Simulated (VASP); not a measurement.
# NbRu (P4/mmm) in VASP: a series of runs

The runs below take NbRu through single point, with r2SCAN.

Program: VASP 6.6.1. These are calculated values, not measurements. Logs are shortened: lines on timing, memory, paths and dates and some standing lists are left out, and cuts for length are marked.

## Step 1: The cell of the first run

The structure is tetragonal, space group P4/mmm (No. 123). The conventional cell has a = 3.025 Å, b = 3.025 Å, c = 3.184 Å, α = 90.00°, β = 90.00°, γ = 90.00°. Within 3.5 Å of Nb (site symmetry 4/mmm) lie 8 Ru at 2.67 Å and 6 Nb at 3.02 to 3.18 Å. Ru (site symmetry 4/mmm) has 8 Nb at 2.67 Å and 6 Ru at 3.02 to 3.18 Å within 3.5 Å.

## Step 2: Single point, r2SCAN (strain -0.050 along x and y, +0.000 along z)

POSCAR

```
NbRu
1.0
    3.0248000000      0.0000000000      0.0000000000
    0.0000000000      3.0248000000      0.0000000000
    0.0000000000      0.0000000000      3.1840000000
Nb Ru
1 1
Direct
    0.0000000000      0.0000000000      0.0000000000
    0.5000000000      0.5000000000      0.5000000000
```

INCAR.step1

```
ALGO = Normal ; EDIFF = 1E-4
ENCUT = 520 ; GGA = PE
ISMEAR = 0 ; LASPH = True
LCHARG = False ; LREAL = False
LWAVE = True ; NBANDS = 20
NELM = 60 ; PREC = Accurate
SIGMA = 0.15
```

INCAR.step2

```
ALGO = Normal ; EDIFF = 1E-6
ENCUT = 520 ; ISIF = 2
ISMEAR = 0 ; ISTART = 1
LASPH = True ; LCHARG = False
LMIXTAU = True ; LREAL = False
LWAVE = False ; METAGGA = R2SCAN
NBANDS = 20 ; NELM = 60
PREC = Accurate ; SIGMA = 0.15
```

KPOINTS

```
k-points
0
Gamma
  16 16 16
```

Potentials or basis: VASP PAW PBE potentials, release 64 (Nb_sv, Ru_pv).

Command:

```
cat potpaw_PBE.64/Nb_sv/POTCAR potpaw_PBE.64/Ru_pv/POTCAR > POTCAR
cp INCAR.step1 INCAR
mpirun -np 1 vasp_std > vasp.out
cp INCAR.step2 INCAR
mpirun -np 1 vasp_std > vasp.out
```

OUTCAR:

```text
EDIFF = 1E-6
   ENCUT = 520
   ISIF = 2
   ISMEAR = 0
   ISTART = 1
   LASPH = True
   LREAL = False
   METAGGA = R2SCAN
   NELM = 60
   PREC = Accurate

 ion  position               nearest neighbor table
   1  0.000  0.000  0.000-   2 2.67   2 2.67   2 2.67   2 2.67   2 2.67   2 2.67   2 2.67   2 2.67

   2  0.500  0.500  0.500-   1 2.67   1 2.67   1 2.67   1 2.67   1 2.67   1 2.67   1 2.67   1 2.67

  LATTYP: Found a simple tetragonal cell.
 ALAT       =     3.0248000000
 C/A-ratio  =     1.0526315789

  Lattice vectors:

 A1 = (   3.0248000000,   0.0000000000,   0.0000000000)
 A2 = (   0.0000000000,   3.0248000000,   0.0000000000)
 A3 = (   0.0000000000,   0.0000000000,   3.1840000000)

Analysis of symmetry for initial positions (statically):
=====================================================================
 Subroutine PRICEL returns:
 Original cell was already a primitive cell.

 Routine SETGRP: Setting up the symmetry group for a
 simple tetragonal supercell.

 Subroutine GETGRP returns: Found 16 space group operations
 (whereof 16 operations were pure point group operations)
 out of a pool of 16 trial point group operations.

The static configuration has the point symmetry D_4h.

Analysis of symmetry for dynamics (positions and initial velocities):
=====================================================================
 Subroutine PRICEL returns:
 Original cell was already a primitive cell.

 Routine SETGRP: Setting up the symmetry group for a
 simple tetragonal supercell.

 Subroutine GETGRP returns: Found 16 space group operations
 (whereof 16 operations were pure point group operations)
 out of a pool of 16 trial point group operations.

The dynamic configuration has the point symmetry D_4h.

 Subroutine INISYM returns: Found 16 space group operations
 (whereof 16 operations are pure point group operations),
 and found     1 'primitive' translations

----------------------------------------------------------------------------------------

                                     Primitive cell

  volume of cell :      29.1317

  direct lattice vectors                    reciprocal lattice vectors
     3.024800000  0.000000000  0.000000000     0.330600370  0.000000000  0.000000000
     0.000000000  3.024800000  0.000000000     0.000000000  0.330600370  0.000000000
     0.000000000  0.000000000  3.184000000     0.000000000  0.000000000  0.314070352

  length of vectors
[... 80 lines left out ...]
   ENCUT  =  520.0 eV  38.22 Ry    6.18 a.u.   5.62  5.62  5.92*2*pi/ulx,y,z
   NELM   =     60;   NELMIN=  2; NELMDL=  0     # of ELM steps
   EDIFF  = 0.1E-05   stopping-criterion for ELM
   LREAL  =      F    real-space projection
   EDIFFG = 0.1E-04   stopping-criterion for IOM
   NSW    =      0    number of steps for IOM
   IBRION =     -1    ionic relax: 0-MD 1-quasi-New 2-CG
   NFREE  =      0    steps in history (QN), initial steepest desc. (CG)
   ISIF   =      2    stress and relaxation
   ISYM   =      2    0-nonsym 1-usesym 2-fastsym
   POTIM  = 0.5000    time-step for ionic-motion
   TEBEG  =    0.0;   TEEND  =   0.0 temperature during run
   PSTRESS=    0.0 pullay stress
   NELECT =      27.0000    total number of electrons
   NUPDOWN=      -1.0000    fix difference up-down
   EMIN   =  10.00;   EMAX   =-10.00  energy-range for DOS
   EFERMI =   0.00;   METHOD = LEGACY
   ISMEAR =     0;   SIGMA  =   0.15  broadening in eV -4-tet -1-fermi 0-gaus
   EFERMI_NEDOS =   21; number of points for ismear=-14 and -15
   IALGO  =     38    algorithm
   IMIX   =      4    mixing-type and parameters
     AMIX     =   0.40;   BMIX     =  1.00
     AMIX_MAG =   1.60;   BMIX_MAG =  1.00
  volume/ion in A,a.u.               =      14.57        98.30
  Fermi-wavevector in a.u.,A,eV,Ry     =   1.596151  3.016288 34.663533  2.547698
  Thomas-Fermi vector in A             =   2.693958
   LORBIT       =      0    0 simple, 1 ext, 2 COOP (PROOUT), +10 PAW based schemes
   METAGGA = R2SCAN    functional components
   LHFCALC =     F    Hartree Fock is set to
   AEXX    =    0.0000 exact exchange contribution
   IVDW    =     0    specifies the selected vdW correction
   LEPSILON=     F    determine dielectric tensor
   LRPA    =     F    only Hartree local field effects (RPA)
 non-spin polarized calculation
 Gauss-broadening in eV      SIGMA  =   0.15
  energy-cutoff  :      520.00
  volume of cell :       29.13
 maximum number of plane-waves:       804
 NGX is ok and might be reduce to    24
   NGX = 11   NGY = 11   NGZ = 11

 number of electron      27.0000000 magnetization

 Free energy of the ion-electron system (eV)
  ---------------------------------------------------
  ext. energy  EPLUGINS =         0.00000000
  ---------------------------------------------------
  free energy    TOTEN  =       -50.56121225 eV

  energy without entropy =      -50.53650146  energy(sigma->0) =      -50.54885686

 E-fermi :  14.0182     XC(G=0): -14.9252

 val. band max:       14.0150407437   @ k =   0.3125   0.2500   0.0000
 cond. band min:      14.0184073823   @ k =   0.4375   0.1250   0.2500
 fundamental gap:      0.0033666386
 Fermi energy:        14.0182465599

 k-point     1 :       0.0000    0.0000    0.0000
  band No.  band energies     occupation
      1     -43.3486      2.00000
      2     -30.6435      2.00000
      3     -30.6123      2.00000
      4     -30.6123      2.00000
      5     -18.5156      2.00000
      6     -18.4109      2.00000
[... 541 lines left out ...]
     19      19.4665      0.00000
     20      22.5475      0.00000

 [... further k-points ...]

------------------------ aborting loop because EDIFF is reached ----------------------------------------

  FORCE on cell =-STRESS in cart. coord.  units (eV):
  Direction    XX          YY          ZZ          XY          YZ          ZX
  --------------------------------------------------------------------------------------
  -------------------------------------------------------------------------------------
  Total        3.9922396      3.9922396      5.0432693      0.0000000      0.0000000     -0.0000000
  in kB      219.5638268    219.5638268    277.3680014      0.0000000      0.0000000     -0.0000000
  external PRESSURE =     238.8318850 kB  Pullay stress =       0.0000000 kB

 VOLUME and BASIS-vectors are now :
 -----------------------------------------------------------------------------
  energy-cutoff  :      520.00
  volume of cell :       29.13
      direct lattice vectors                 reciprocal lattice vectors
     3.024800000  0.000000000  0.000000000     0.330600370  0.000000000  0.000000000
     0.000000000  3.024800000  0.000000000     0.000000000  0.330600370  0.000000000
     0.000000000  0.000000000  3.184000000     0.000000000  0.000000000  0.314070352

 POSITION                                       TOTAL-FORCE (eV/Angst)
 -----------------------------------------------------------------------------------
      0.00000      0.00000      0.00000         0.000000      0.000000      0.000000
      1.51240      1.51240      1.59200         0.000000      0.000000      0.000000
 -----------------------------------------------------------------------------------
    total drift:                                0.000000      0.000000     -0.000000

  FREE ENERGIE OF THE ION-ELECTRON SYSTEM (eV)
  ---------------------------------------------------
  free  energy   TOTEN  =       -50.5612122462 eV

  energy  without entropy=      -50.5365014642  energy(sigma->0) =      -50.54885686
```

It took 7.3 min on 1 thread of Oxide Virtual Turin-like, shared host; peak memory 0.31 GiB.

Results:

| Property | Result |
| --- | --- |
| Free energy | -50.5612 eV |
| Pressure | 23.9 GPa |
| Band gap on the k mesh | zero (an odd number of electrons rules out a gap without spin polarisation) |

Stress tensor (GPa, compression positive):
```
21.96  0.00  0.00
 0.00 21.96  0.00
 0.00  0.00 27.74
```

Caveat: the cell differs from its parent crystal (strain -0.050 along x and y, +0.000 along z); the cell stands under pressure; the PAW data sets were made with another functional, which shifts forces and pressure a little.

## Step 3: Single point, r2SCAN (strain -0.025 along x and y, -0.050 along z)

POSCAR

```
NbRu
1.0
    3.1044000000      0.0000000000      0.0000000000
    0.0000000000      3.1044000000      0.0000000000
    0.0000000000      0.0000000000      3.0248000000
Nb Ru
1 1
Direct
    0.0000000000      0.0000000000      0.0000000000
    0.5000000000      0.5000000000      0.5000000000
```

INCAR.step1

```
PREC = Accurate
ENCUT = 520
ISMEAR = 0
SIGMA = 0.15
LREAL = False
LASPH = True
NELM = 100
NBANDS = 20
GGA = PE
ALGO = Normal
EDIFF = 1E-4
LWAVE = True
LCHARG = False
```

INCAR.step2

```
PREC = Accurate
ENCUT = 520
EDIFF = 1E-6
ISMEAR = 0
SIGMA = 0.15
LREAL = False
LASPH = True
NELM = 100
ALGO = Normal
ISIF = 2
LWAVE = False
LCHARG = True
METAGGA = R2SCAN
LMIXTAU = True
LELF = True
LVHAR = True
NBANDS = 20
ISTART = 1
```

KPOINTS

```
Automatic mesh
0
Gamma
  16 16 16
```

Potentials or basis: VASP PAW PBE potentials, release 64 (Nb_sv, Ru_pv).

Command:

```
cat potpaw_PBE.64/Nb_sv/POTCAR potpaw_PBE.64/Ru_pv/POTCAR > POTCAR
cp INCAR.step1 INCAR
mpirun -np 1 vasp_std > vasp.out
cp INCAR.step2 INCAR
mpirun -np 1 vasp_std > vasp.out
```

Wall time 9.9 min (1 thread of Oxide Virtual Turin-like, shared host); peak memory 0.31 GiB.

It converged, with:

| Item | Value |
| --- | --- |
| Free energy | -50.5436 eV |
| Pressure | 23.5 GPa |
| Band gap on the k mesh | zero (an odd number of electrons rules out a gap without spin polarisation) |

Stress tensor (GPa, compression positive):
```
24.32  0.00  0.00
 0.00 24.32  0.00
 0.00  0.00 21.92
```

Levels at points of the mesh, in eV from the Fermi level:
```
           k point  band 9  band 10  band 11  band 12  band 13  band 14  band 15  band 16  band 17  band 18
(0.00, 0.00, 0.00)   -6.86    -6.79    -2.95    -2.67    -2.67     0.77     1.20     3.99     3.99     4.02
(0.50, 0.00, 0.00)   -4.61    -4.57    -2.95    -2.73    -2.56    -1.59    -0.40    -0.08     1.20     2.06
(0.50, 0.50, 0.00)   -6.48    -4.51    -4.51    -0.32    -0.03     1.10     1.10     1.23     3.68     4.42
(0.00, 0.00, 0.50)   -4.49    -4.45    -2.79    -2.79    -2.79    -1.73    -0.48    -0.48     1.71     1.86
(0.50, 0.00, 0.50)   -6.53    -4.85    -4.84    -0.23     0.41     1.31     1.36     1.69     3.91     4.39
(0.50, 0.50, 0.50)   -4.11    -3.96    -3.44    -3.44    -3.26    -0.20    -0.02     3.89     4.11     8.25
```

Caveat: the cell differs from its parent crystal (strain -0.025 along x and y, -0.050 along z); the cell stands under pressure; the PAW data sets were made with another functional, which shifts forces and pressure a little.

[end of part 1 of 2]
